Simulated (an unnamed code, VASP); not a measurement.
# BeS: VASP beside the unnamed code, part 2 of 2

Aim: how closely do two programs agree when they are given the same cell, functional and k mesh? The cell is taken from a series of VASP runs on this material, whose earlier steps may have relaxed, scaled or displaced it; both programs get it as it stands.

VASP 6.6.1 and the unnamed code.

So far: The starting structure; the unnamed code: band structure, r2SCAN-EpsX with an exact-exchange share of 0.187.

## (3) VASP: band structure, r2SCAN-EpsX with an exact-exchange share of 0.187

Level of this step: r2SCAN-EpsX, exact-exchange share 1/5.351; plane waves and PAW (S, Be) (VASP).

The same cell, functional, mesh and smearing now go to VASP, with its own data sets and cutoff.

Lines of VASP's logs that name or quote its potential files are left out.

The run reads the wave functions of an earlier VASP run, which isn't shown here.

Input file INCAR:

```
SYSTEM = BeS
PREC = Accurate
ENCUT = 350
EDIFF = 1E-06
NELM = 100
ISMEAR = 0
SIGMA = 0.03
LREAL = .FALSE.
ALGO = Normal
LHFCALC = .TRUE.
AEXX = 0.187
METAGGA = R2SCAN
LASPH = .TRUE.
NBANDS = 10
PRECFOCK = Fast
HFRCUT = -1
LORBIT = 11
LWAVE = .FALSE.
LCHARG = .FALSE.
KPAR = 4
```

Input file POSCAR:

```
BeS
1.0
    0.0000000000      2.4351516489      2.4351516489
    2.4351516489      0.0000000000      2.4351516489
    2.4351516489      2.4351516489      0.0000000000
S Be
1 1
Direct
    0.2500000000      0.2500000000      0.2500000000
    0.0000000000      0.0000000000      0.0000000000
```

Input file KPOINTS:

```
Automatic mesh
0
Gamma
5 5 5
0 0 0
```

Input file KPOINTS_OPT:

```
Line mode
10
Line-mode
Reciprocal
  0.00000000   0.00000000   0.00000000 GAMMA
  0.50000000   0.00000000   0.50000000 X

  0.50000000   0.00000000   0.50000000 X
  0.50000000   0.25000000   0.75000000 W

  0.50000000   0.25000000   0.75000000 W
  0.37500000   0.37500000   0.75000000 K

  0.37500000   0.37500000   0.75000000 K
  0.00000000   0.00000000   0.00000000 GAMMA

  0.00000000   0.00000000   0.00000000 GAMMA
  0.50000000   0.50000000   0.50000000 L

  0.50000000   0.50000000   0.50000000 L
  0.62500000   0.25000000   0.62500000 U

  0.62500000   0.25000000   0.62500000 U
  0.50000000   0.25000000   0.75000000 W

  0.50000000   0.25000000   0.75000000 W
  0.50000000   0.50000000   0.50000000 L

  0.50000000   0.50000000   0.50000000 L
  0.37500000   0.37500000   0.75000000 K

  0.62500000   0.25000000   0.62500000 U
  0.50000000   0.00000000   0.50000000 X
```

The projector-augmented-wave data sets are S and Be (PBE family, release 64).

The run is started by

```bash
> mpirun -np 4 vasp_std
```

Numbers of over 12 decimals in the logs are rounded to 6 here.

The log of the run:

```text
[banner, memory and clock lines left out]
running    4 mpi-ranks, on    1 nodes
 distrk:  each k-point on    1 cores,    4 groups
 distr:  one band on    1 cores,    1 groups

 POSCAR found type information on POSCAR S Be
 POSCAR found :  2 types and       2 ions
|                                                                             |
|               ----> ADVICE to this user running VASP <----                  |
|                                                                             |
|     You enforced a specific xc type in the INCAR file but a different       |
|     [... a line on the potential file left out ...]
|     I HOPE YOU KNOW WHAT YOU ARE DOING!                                     |
|                                                                             |

 LDA part: xc-table for (None), standard interpolation
 found WAVECAR, reading the header
 POSCAR, INCAR and KPOINTS ok, starting setup
 FFT: planning ... GRIDC
 FFT: planning ... GRID_SOFT
 FFT: planning ... GRID
 HFRCUT set to (new)   9.516483
 reading WAVECAR
 the WAVECAR file was read successfully
 initial charge from wavefunction
 entering main loop
       N       E                     dE             d eps       ncg     rms          rms(c)
DAV:   1    -0.153110731809E+02   -0.15311E+02   -0.90685E-01   228   0.755E+00    0.303E+00
DAV:   2    -0.153164841475E+02   -0.54110E-02   -0.13367E-02   264   0.901E-01    0.220E+00
DAV:   3    -0.153152112996E+02    0.12728E-02   -0.18295E-03   234   0.251E-01    0.135E+00
DAV:   4    -0.153149765797E+02    0.23472E-03   -0.65496E-04   260   0.146E-01    0.830E-01
DAV:   5    -0.153149238398E+02    0.52740E-04   -0.92784E-05   258   0.617E-02    0.493E-01
DAV:   6    -0.153149029505E+02    0.20889E-04   -0.13616E-05   246   0.305E-02    0.284E-01
DAV:   7    -0.153148941717E+02    0.87788E-05   -0.35834E-06   224   0.186E-02    0.161E-01
DAV:   8    -0.153148904226E+02    0.37491E-05   -0.13647E-06   224   0.119E-02    0.898E-02
DAV:   9    -0.153148887026E+02    0.17200E-05   -0.50323E-07   114   0.738E-03    0.505E-02
DAV:  10    -0.153148878461E+02    0.85643E-06   -0.25504E-07   110   0.521E-03
   1 F= -.15314888E+02 E0= -.15314888E+02  d E =-.343250E-15
 Start KPOINTS_OPT (optional k-point list driver)
k-point batch [1-10\100]
       N       E                     dE             ncg
DAV:   1     0.162251529341E+03   -0.11572E+04      200
DAV:   2    -0.132545938397E+03   -0.29480E+03      276
DAV:   3    -0.148084990290E+03   -0.15539E+02      260
DAV:   4    -0.148212933800E+03   -0.12794E+00      266
DAV:   5    -0.148213721140E+03   -0.78734E-03      262
DAV:   6    -0.148213726577E+03   -0.54369E-05      246
DAV:   7    -0.148213726645E+03   -0.67424E-07      270
[...]
k-point batch [91-100\100]
       N       E                     dE             ncg
DAV:   1     0.311601756542E+02   -0.29972E+04      200
DAV:   2    -0.221115666268E+03   -0.25228E+03      280
DAV:   3    -0.232905652107E+03   -0.11790E+02      300
DAV:   4    -0.233000471069E+03   -0.94819E-01      306
DAV:   5    -0.233000762130E+03   -0.29106E-03      302
DAV:   6    -0.233000762716E+03   -0.58585E-06      306
```

From OUTCAR (step 3):

```text
ion  position               nearest neighbor table
   1  0.250  0.250  0.250-   2 2.11   2 2.11   2 2.11   2 2.11
   2  0.000  0.000  0.000-   1 2.11   1 2.11   1 2.11   1 2.11

  LATTYP: Found a face centered cubic cell.
 ALAT       =     4.8703032978

 Subroutine GETGRP returns: Found 24 space group operations
 (whereof 24 operations were pure point group operations)

The static configuration has the point symmetry T_d .

 Found     10 irreducible k-points:

   k-points           NKPTS =     10   k-points in BZ     NKDIM =    125   number of bands    NBANDS=     10

   dimension x,y,z NGX =    24 NGY =   24 NGZ =   24
   dimension x,y,z NGXF=    48 NGYF=   48 NGZF=   48

   ENCUT  =  350.0 eV  25.72 Ry    5.07 a.u.   5.25  5.25  5.25*2*pi/ulx,y,z

   NELECT =       8.0000    total number of electrons

 k-points in reciprocal lattice and weights: Automatic mesh
   0.00000000  0.00000000  0.00000000       0.008
   0.20000000  0.00000000  0.00000000       0.064
   0.40000000  0.00000000  0.00000000       0.064
   0.20000000  0.20000000  0.00000000       0.048
   0.40000000  0.20000000  0.00000000       0.192
  -0.40000000  0.20000000  0.00000000       0.192
  -0.20000000  0.20000000  0.00000000       0.096
   0.40000000  0.40000000  0.00000000       0.048
  -0.40000000  0.40000000  0.00000000       0.096
  -0.40000000  0.40000000  0.20000000       0.192

  exchange ACFDT corr.  =         0.00000000  see jH, gK, PRB 81, 115126

 average (electrostatic) potential at core
       1 -85.5508       2 -33.5407

 E-fermi :   3.3068

 k-point     1 :       0.0000    0.0000    0.0000
  band No.  band energies     occupation
      1     -11.9640      2.00000
      2       3.1486      2.00000
      3       3.1486      2.00000
      4       3.1486      2.00000
      5      10.6894      0.00000
      6      10.6894      0.00000
      7      10.6894      0.00000
      8      10.8873      0.00000
      9      18.0356      0.00000
    ...

 k-point     2 :       0.2000    0.0000    0.0000
  band No.  band energies     occupation
      1     -11.4889      2.00000
      2       0.5173      2.00000
      3       2.6944      2.00000
      4       2.6944      2.00000
      5      10.5557      0.00000
      6      11.4606      0.00000
      7      11.4606      0.00000
      8      13.5998      0.00000
      9      16.9768      0.00000
    ...

 k-point     3 :       0.4000    0.0000    0.0000
  band No.  band energies     occupation
      1     -10.4496      2.00000
      2      -2.6279      2.00000
      3       2.1236      2.00000
      4       2.1236      2.00000
      5      10.4322      0.00000
      6      11.6523      0.00000
      7      11.6523      0.00000
      8      16.2075      0.00000
      9      19.0226      0.00000
    ...

  energy-cutoff  :      350.00
  volume of cell :       28.88
      direct lattice vectors                 reciprocal lattice vectors
     0.000000000  2.435151649  2.435151649    -0.205326022  0.205326022  0.205326022
     2.435151649  0.000000000  2.435151649     0.205326022 -0.205326022  0.205326022
     2.435151649  2.435151649  0.000000000     0.205326022  0.205326022 -0.205326022

 POSITION                                       TOTAL-FORCE (eV/Angst)
 -----------------------------------------------------------------------------------
      1.21758      1.21758      1.21758         0.000000      0.000000     -0.000000
      0.00000      0.00000      0.00000        -0.000000     -0.000000      0.000000
 -----------------------------------------------------------------------------------
    total drift:                               -0.000001      0.000000     -0.000000

  FREE ENERGIE OF THE ION-ELECTRON SYSTEM (eV)
  ---------------------------------------------------
  free  energy   TOTEN  =       -15.3148878461 eV

  energy  without entropy=      -15.3148878461  energy(sigma->0) =      -15.31488785

 total charge
# of ion       s       p       d       tot
------------------------------------------
    1        1.295   2.568   0.000   3.863
    2        0.375   0.624   0.000   0.998
--------------------------------------------------
tot          1.670   3.191   0.000   4.861

[... 3 further parts left out ...]
```

The k-mesh is coarse for unscreened exact exchange, which converges slowly with it.

## (4) Comparison

Known differences besides the potentials themselves: exact exchange at q = 0 is treated differently, which shows on coarse meshes; VASP keeps PBE cores, the unnamed code makes them for the functional; the cutoff is 500 eV in the unnamed code and 350 eV in VASP; VASP takes a coarser grid for exact exchange (PRECFOCK = Fast). Total energies have different zeros and are not compared.

Compared:

| quantity | unnamed code | VASP | difference |
| --- | --- | --- | --- |
| gap over the path points (eV) | 4.692 | 4.697 | -0.004 |

Levels at points of the path, from each program's valence-band top (eV; 3 filled, then empty):

| k (reciprocal lattice) | unnamed code | VASP |
| --- | --- | --- |
| 0.000 0.000 0.000 | 0.00 0.00 0.00 7.53 7.53 7.53 | 0.00 0.00 0.00 7.54 7.54 7.54 |
| 0.500 0.000 0.500 | -5.50 -2.84 -2.84 4.69 6.58 15.28 | -5.50 -2.84 -2.84 4.70 6.59 15.32 |
| 0.500 0.222 0.722 | -4.75 -4.08 -3.54 7.93 9.62 10.82 | -4.74 -4.08 -3.53 7.94 9.65 10.84 |
| 0.403 0.347 0.750 | -4.97 -4.38 -2.48 6.22 9.37 12.44 | -4.97 -4.37 -2.48 6.22 9.40 12.48 |
| 0.125 0.125 0.250 | -2.36 -1.21 -0.24 7.87 8.13 8.46 | -2.35 -1.20 -0.23 7.88 8.14 8.47 |
| 0.278 0.278 0.278 | -4.06 -0.73 -0.73 7.34 8.53 8.53 | -4.05 -0.72 -0.72 7.35 8.55 8.55 |
| 0.556 0.389 0.556 | -5.95 -2.47 -1.54 7.28 9.24 9.64 | -5.94 -2.46 -1.54 7.30 9.26 9.67 |
| 0.583 0.250 0.667 | -4.95 -4.35 -2.63 6.46 9.40 12.13 | -4.94 -4.34 -2.62 6.47 9.42 12.16 |
| 0.500 0.306 0.694 | -4.98 -4.07 -2.96 8.00 9.31 11.08 | -4.98 -4.07 -2.95 8.02 9.34 11.12 |
| 0.486 0.486 0.528 | -6.28 -1.21 -1.14 7.34 8.38 8.50 | -6.27 -1.21 -1.14 7.36 8.40 8.52 |

Among the levels compared at these points, filled levels agree within 10 meV and empty ones within 42 meV.

## (5) Results

```json
{
 "difference in gap over the path points (band structure, r2SCAN-EpsX with an exact-exchange share of 0.187)": "-0.0042 eV"
}
```

What this shows: The difference in gap over the path points is -0.0042 eV (band structure, r2SCAN-EpsX with an exact-exchange share of 0.187), within the 0.08 eV picked in this series as the mark of a large difference. How closely two codes agree says nothing of how well the functional describes the real material.

[Lines on the potential files, build, host, timing and source positions are cut from VASP's logs without a mark.]

[Logs are printed without paths, hosts, clocks, repeated set-up lines and the standing remarks that a program may print on its own settings, such as how far it seeks lower states.]

[Hosts, paths, dates, database ids (printed as entryN), source tags and the programs' standing remarks are cut or masked in the printed files.]
